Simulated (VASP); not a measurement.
# InAu3 in VASP: further runs

InAu3 is run at these levels: PBEsol; tasks: single point.

Program: VASP 6.6.1. These are calculated values, not measurements. Logs are shortened: lines on timing, memory, paths and dates and some standing lists are left out, and cuts for length are marked.

**1. The cell of the first run**

Symmetry: P-6m2, No. 187, hexagonal system. The conventional cell has a = 3.202 Å, b = 3.202 Å, c = 9.177 Å, α = 90.00°, β = 90.00°, γ = 120.00°. Within 3.9 Å of Au (site symmetry 3m) lie 3 In at 2.93 Å and 9 Au at 2.96 to 3.20 Å. Au (site symmetry -6m2) has 12 Au at 2.96 to 3.20 Å within 3.9 Å. In (site symmetry -6m2) has 6 Au at 2.93 Å and 6 In at 3.20 Å within 3.9 Å.

**2. Single point, PBEsol (20.37 Å³/atom)**

INCAR

```
PREC = Accurate
ENCUT = 520
EDIFF = 1E-6
ISMEAR = -1
SIGMA = 0.05
LREAL = F
LASPH = T
NELM = 60
ALGO = Normal
ISIF = 2
LWAVE = F
LCHARG = F
GGA = PS
NBANDS = 31
```

KPOINTS

```
regular mesh
0
Gamma
  10 10 3
```

POSCAR

```
InAu3
1.0
    3.2021812775      0.0000000000      0.0000000000
   -1.6010906387      2.7731703338      0.0000000000
    0.0000000000      0.0000000000      9.1767672871
Au In
3 1
Direct
    0.3333333333      0.6666666667      0.7516050000
    0.3333333333      0.6666666667      0.2483950000
    0.6666666667      0.3333333333      0.5000000000
    0.6666666667      0.3333333333      0.0000000000
```

Potentials or basis: VASP PAW PBE potentials, release 64 (Au, In_d).

Started as:

```bash
$ cat potpaw_PBE.64/Au/POTCAR potpaw_PBE.64/In_d/POTCAR > POTCAR
$ mpirun -np 1 vasp_std > vasp.out
```

OUTCAR:

```text
PREC = Accurate
   ENCUT = 520
   EDIFF = 1E-6
   ISMEAR = -1
   LREAL = F
   LASPH = T
   NELM = 60
   ISIF = 2
   GGA = PS

 ion  position               nearest neighbor table
   1  0.333  0.667  0.752-   4 2.93   4 2.93   4 2.93   3 2.96   3 2.96   3 2.96
   2  0.333  0.667  0.248-   4 2.93   4 2.93   4 2.93   3 2.96   3 2.96   3 2.96
   3  0.667  0.333  0.500-   1 2.96   2 2.96   1 2.96   2 2.96   1 2.96   2 2.96
   4  0.667  0.333  0.000-   1 2.93   2 2.93   1 2.93   2 2.93   1 2.93   2 2.93

  LATTYP: Found a hexagonal cell.
 ALAT       =     3.2021812775
 C/A-ratio  =     2.8657863162

  Lattice vectors:

 A1 = (   3.2021812775,   0.0000000000,   0.0000000000)
 A2 = (  -1.6010906387,   2.7731703338,   0.0000000000)
 A3 = (   0.0000000000,   0.0000000000,   9.1767672871)

Analysis of symmetry for initial positions (statically):
=====================================================================
 Subroutine PRICEL returns:
 Original cell was already a primitive cell.

 Routine SETGRP: Setting up the symmetry group for a
 hexagonal supercell.

 Subroutine GETGRP returns: Found 12 space group operations
 (whereof 12 operations were pure point group operations)
 out of a pool of 24 trial point group operations.

The static configuration has the point symmetry D_3h.

Analysis of symmetry for dynamics (positions and initial velocities):
=====================================================================
 Subroutine PRICEL returns:
 Original cell was already a primitive cell.

 Routine SETGRP: Setting up the symmetry group for a
 hexagonal supercell.

 Subroutine GETGRP returns: Found 12 space group operations
 (whereof 12 operations were pure point group operations)
 out of a pool of 24 trial point group operations.

The dynamic configuration has the point symmetry D_3h.

 Subroutine INISYM returns: Found 12 space group operations
 (whereof 12 operations are pure point group operations),
 and found     1 'primitive' translations

----------------------------------------------------------------------------------------

                                     Primitive cell

  volume of cell :      81.4915

  direct lattice vectors                    reciprocal lattice vectors
     3.202181277  0.000000000  0.000000000     0.312287130  0.180299058  0.000000000
    -1.601090639  2.773170334  0.000000000     0.000000000  0.360598117  0.000000000
     0.000000000  0.000000000  9.176767287     0.000000000  0.000000000  0.108970836

  length of vectors
     3.202181277  3.202181277  9.176767287     0.360598117  0.360598117  0.108970836

  position of ions in fractional coordinates (direct lattice)
     0.333333333  0.666666667  0.751605000
     0.333333333  0.666666667  0.248395000
     0.666666667  0.333333333  0.500000000
     0.666666667  0.333333333  0.000000000

  ion indices of the primitive-cell ions
   primitive index   ion index
                 1           1
                 2           2
                 3           3
                 4           4

----------------------------------------------------------------------------------------

 KPOINTS: regular mesh

Automatic generation of k-mesh.
 Grid dimensions read from file:
 generate k-points for:   10   10    3

 Generating k-lattice:

  Cartesian coordinates                     Fractional coordinates (reciprocal lattice)
     0.031228713  0.018029906  0.000000000     0.100000000 -0.000000000  0.000000000
     0.000000000  0.036059812  0.000000000     0.000000000  0.100000000  0.000000000
     0.000000000  0.000000000  0.036323612     0.000000000  0.000000000  0.333333333

  Length of vectors
     0.036059812  0.036059812  0.036323612

  Shift w.r.t. Gamma in fractional coordinates (k-lattice)
     0.000000000  0.000000000  0.000000000

 Subroutine IBZKPT returns following result:
 ===========================================

 Found     28 irreducible k-points:

 Following reciprocal coordinates:
            Coordinates               Weight
  0.000000  0.000000  0.000000      1.000000
  0.100000  0.000000  0.000000      6.000000
  0.200000  0.000000  0.000000      6.000000
  0.300000  0.000000  0.000000      6.000000
  0.400000  0.000000  0.000000      6.000000
  0.500000 -0.000000  0.000000      3.000000
[... 16 lines left out ...]
  0.300000  0.100000  0.333333     24.000000
  0.400000  0.100000  0.333333     24.000000
 [... further k-points ...]
   k-points           NKPTS =     28   k-points in BZ     NKDIM =     28   number of bands    NBANDS=     31
   number of dos      NEDOS =    301   number of ions     NIONS =      4
   total plane-waves  NPLWV =  40320
   dimension x,y,z NGX =    24 NGY =   24 NGZ =   70
   dimension x,y,z NGXF=    48 NGYF=   48 NGZF=  140
   ions per type =               3   1
   NGX,Y,Z   is equivalent  to a cutoff of  12.46, 12.46, 12.68 a.u.
   NGXF,Y,Z  is equivalent  to a cutoff of  24.92, 24.92, 25.36 a.u.
 SYSTEM =  unknown system
   PREC   = accura    normal or accurate (medium, high low for compatibility)
   ISTART =      0    job   : 0-new  1-cont  2-samecut
   ICHARG =      2    charge: 1-file 2-atom 10-const
   ISPIN  =      1    spin polarized calculation?
   LNONCOLLINEAR =      F non collinear calculations
   LSORBIT =      F    spin-orbit coupling
   LASPH  =      T    aspherical Exc in radial PAW
   ENCUT  =  520.0 eV  38.22 Ry    6.18 a.u.   5.95  5.95 17.06*2*pi/ulx,y,z
   NELM   =     60;   NELMIN=  2; NELMDL= -5     # of ELM steps
   EDIFF  = 0.1E-05   stopping-criterion for ELM
   LREAL  =      F    real-space projection
   EDIFFG = 0.1E-04   stopping-criterion for IOM
   NSW    =      0    number of steps for IOM
   IBRION =     -1    ionic relax: 0-MD 1-quasi-New 2-CG
   NFREE  =      0    steps in history (QN), initial steepest desc. (CG)
   ISIF   =      2    stress and relaxation
   ISYM   =      2    0-nonsym 1-usesym 2-fastsym
   POTIM  = 0.5000    time-step for ionic-motion
   TEBEG  =    0.0;   TEEND  =   0.0 temperature during run
   PSTRESS=    0.0 pullay stress
   NELECT =      46.0000    total number of electrons
   NUPDOWN=      -1.0000    fix difference up-down
   EMIN   =  10.00;   EMAX   =-10.00  energy-range for DOS
   EFERMI =   0.00;   METHOD = LEGACY
   ISMEAR =    -1;   SIGMA  =   0.05  broadening in eV -4-tet -1-fermi 0-gaus
   EFERMI_NEDOS =   21; number of points for ismear=-14 and -15
   IALGO  =     38    algorithm
   IMIX   =      4    mixing-type and parameters
     AMIX     =   0.40;   BMIX     =  1.00
     AMIX_MAG =   1.60;   BMIX_MAG =  1.00
  volume/ion in A,a.u.               =      20.37       137.48
  Fermi-wavevector in a.u.,A,eV,Ry     =   1.352976  2.556754 24.906059  1.830544
  Thomas-Fermi vector in A             =   2.480270
   LORBIT       =      0    0 simple, 1 ext, 2 COOP (PROOUT), +10 PAW based schemes
   GGA     = PS    functional components
   LHFCALC =     F    Hartree Fock is set to
   AEXX    =    0.0000 exact exchange contribution
   IVDW    =     0    specifies the selected vdW correction
   LEPSILON=     F    determine dielectric tensor
   LRPA    =     F    only Hartree local field effects (RPA)
 non-spin polarized calculation
  energy-cutoff  :      520.00
  volume of cell :       81.49
 maximum number of plane-waves:      2222
 NGX is ok and might be reduce to    24
   NGX = 11   NGY = 11   NGZ = 35

 number of electron      45.9999992 magnetization

 Free energy of the ion-electron system (eV)
  ---------------------------------------------------
  ext. energy  EPLUGINS =         0.00000000
  ---------------------------------------------------
  free energy    TOTEN  =       -14.46851900 eV

  energy without entropy =      -14.45998348  energy(sigma->0) =      -14.46425124

 E-fermi :   7.8225     XC(G=0): -11.7922

 val. band max:        7.8129872162   @ k =   0.5000  -0.0000   0.3333
 cond. band min:       7.8374309033   @ k =   0.5000  -0.0000   0.0000
 fundamental gap:      0.0244436871
 Fermi energy:         7.8225381178

 k-point     1 :       0.0000    0.0000    0.0000
  band No.  band energies     occupation
      1      -7.1229      2.00000
      2      -7.1083      2.00000
      3      -7.1083      2.00000
      4      -6.8083      2.00000
      5      -6.8083      2.00000
      6      -2.0450      2.00000
[... 23 lines left out ...]
     30      19.5370      0.00000
     31      20.5644      0.00000

 k-point     2 :       0.1000    0.0000    0.0000
  band No.  band energies     occupation
      1      -7.1297      2.00000
      2      -7.0853      2.00000
      3      -7.0705      2.00000
      4      -6.8380      2.00000
      5      -6.8143      2.00000
      6      -1.8384      2.00000
[... 23 lines left out ...]
     30      19.0358      0.00000
     31      20.1828      0.00000

 k-point     3 :       0.2000    0.0000    0.0000
  band No.  band energies     occupation
      1      -7.1781      2.00000
      2      -6.9979      2.00000
      3      -6.9698      2.00000
      4      -6.9136      2.00000
      5      -6.8301      2.00000
      6      -1.2271      2.00000
[... 23 lines left out ...]
     30      18.3825      0.00000
     31      19.4606      0.00000

 k-point     4 :       0.3000    0.0000    0.0000
  band No.  band energies     occupation
      1      -7.2393      2.00000
      2      -7.0029      2.00000
      3      -6.8959      2.00000
      4      -6.8496      2.00000
      5      -6.8420      2.00000
      6      -0.2546      2.00000
[... 635 lines left out ...]
     30      16.7484      0.00000
     31      17.6047      0.00000

 k-point    23 :       0.3000    0.1000    0.3333
  band No.  band energies     occupation
      1      -7.2281      2.00000
      2      -7.0390      2.00000
      3      -6.8908      2.00000
      4      -6.8731      2.00000
      5      -6.7694      2.00000
      6       0.4777      2.00000
[... 23 lines left out ...]
     30      15.5647      0.00000
     31      16.4441      0.00000

 k-point    24 :       0.4000    0.1000    0.3333
  band No.  band energies     occupation
      1      -7.2603      2.00000
      2      -7.0828      2.00000
      3      -6.8873      2.00000
      4      -6.8072      2.00000
      5      -6.7308      2.00000
      6       1.5000      2.00000
[... 23 lines left out ...]
     30      14.9653      0.00000
     31      16.4911      0.00000

 [... further k-points ...]

------------------------ aborting loop because EDIFF is reached ----------------------------------------

  FORCE on cell =-STRESS in cart. coord.  units (eV):
  Direction    XX          YY          ZZ          XY          YZ          ZX
  --------------------------------------------------------------------------------------
  -------------------------------------------------------------------------------------
  Total       -4.7917206     -4.7917206     -6.2160778     -0.0000000      0.0000000      0.0000000
  in kB      -94.2084572    -94.2084572   -122.2122796     -0.0000000      0.0000000      0.0000000
  external PRESSURE =    -103.5430647 kB  Pullay stress =       0.0000000 kB

 VOLUME and BASIS-vectors are now :
 -----------------------------------------------------------------------------
  energy-cutoff  :      520.00
  volume of cell :       81.49
      direct lattice vectors                 reciprocal lattice vectors
     3.202181277  0.000000000  0.000000000     0.312287130  0.180299058  0.000000000
    -1.601090639  2.773170334  0.000000000     0.000000000  0.360598117  0.000000000
     0.000000000  0.000000000  9.176767287     0.000000000  0.000000000  0.108970836

 POSITION                                       TOTAL-FORCE (eV/Angst)
 -----------------------------------------------------------------------------------
     -0.00000      1.84878      6.89730        -0.000000      0.000000     -0.219093
     -0.00000      1.84878      2.27946         0.000000     -0.000000      0.219093
      1.60109      0.92439      4.58838         0.000000     -0.000000      0.000000
      1.60109      0.92439      0.00000         0.000000     -0.000000      0.000000
 -----------------------------------------------------------------------------------
    total drift:                                0.000000     -0.000000      0.000000

  FREE ENERGIE OF THE ION-ELECTRON SYSTEM (eV)
  ---------------------------------------------------
  free  energy   TOTEN  =       -14.4685190018 eV

  energy  without entropy=      -14.4599834795  energy(sigma->0) =      -14.46425124
```

Wall time 58 s (1 thread of Intel Xeon 8259CL, shared host); peak memory 0.22 GiB.

Results:

| Quantity | Value |
| --- | --- |
| Free energy | -14.4685 eV |
| Pressure | -10.4 GPa |
| Largest force | 0.219 eV/Å |
| Band gap on the k mesh | zero (bands 23 and 24 overlap by 2.98 eV) |

Forces on the atoms (eV/Å):
```
Au   0.000  0.000 -0.219
Au   0.000  0.000  0.219
Au   0.000  0.000  0.000
In   0.000  0.000  0.000
```

Caveat: the cell stands under tension; the PAW data sets were made with another functional, which shifts forces and pressure a little; spin-orbit coupling is left out, which moves the levels of the heavy elements.

[end of part 1 of 2]
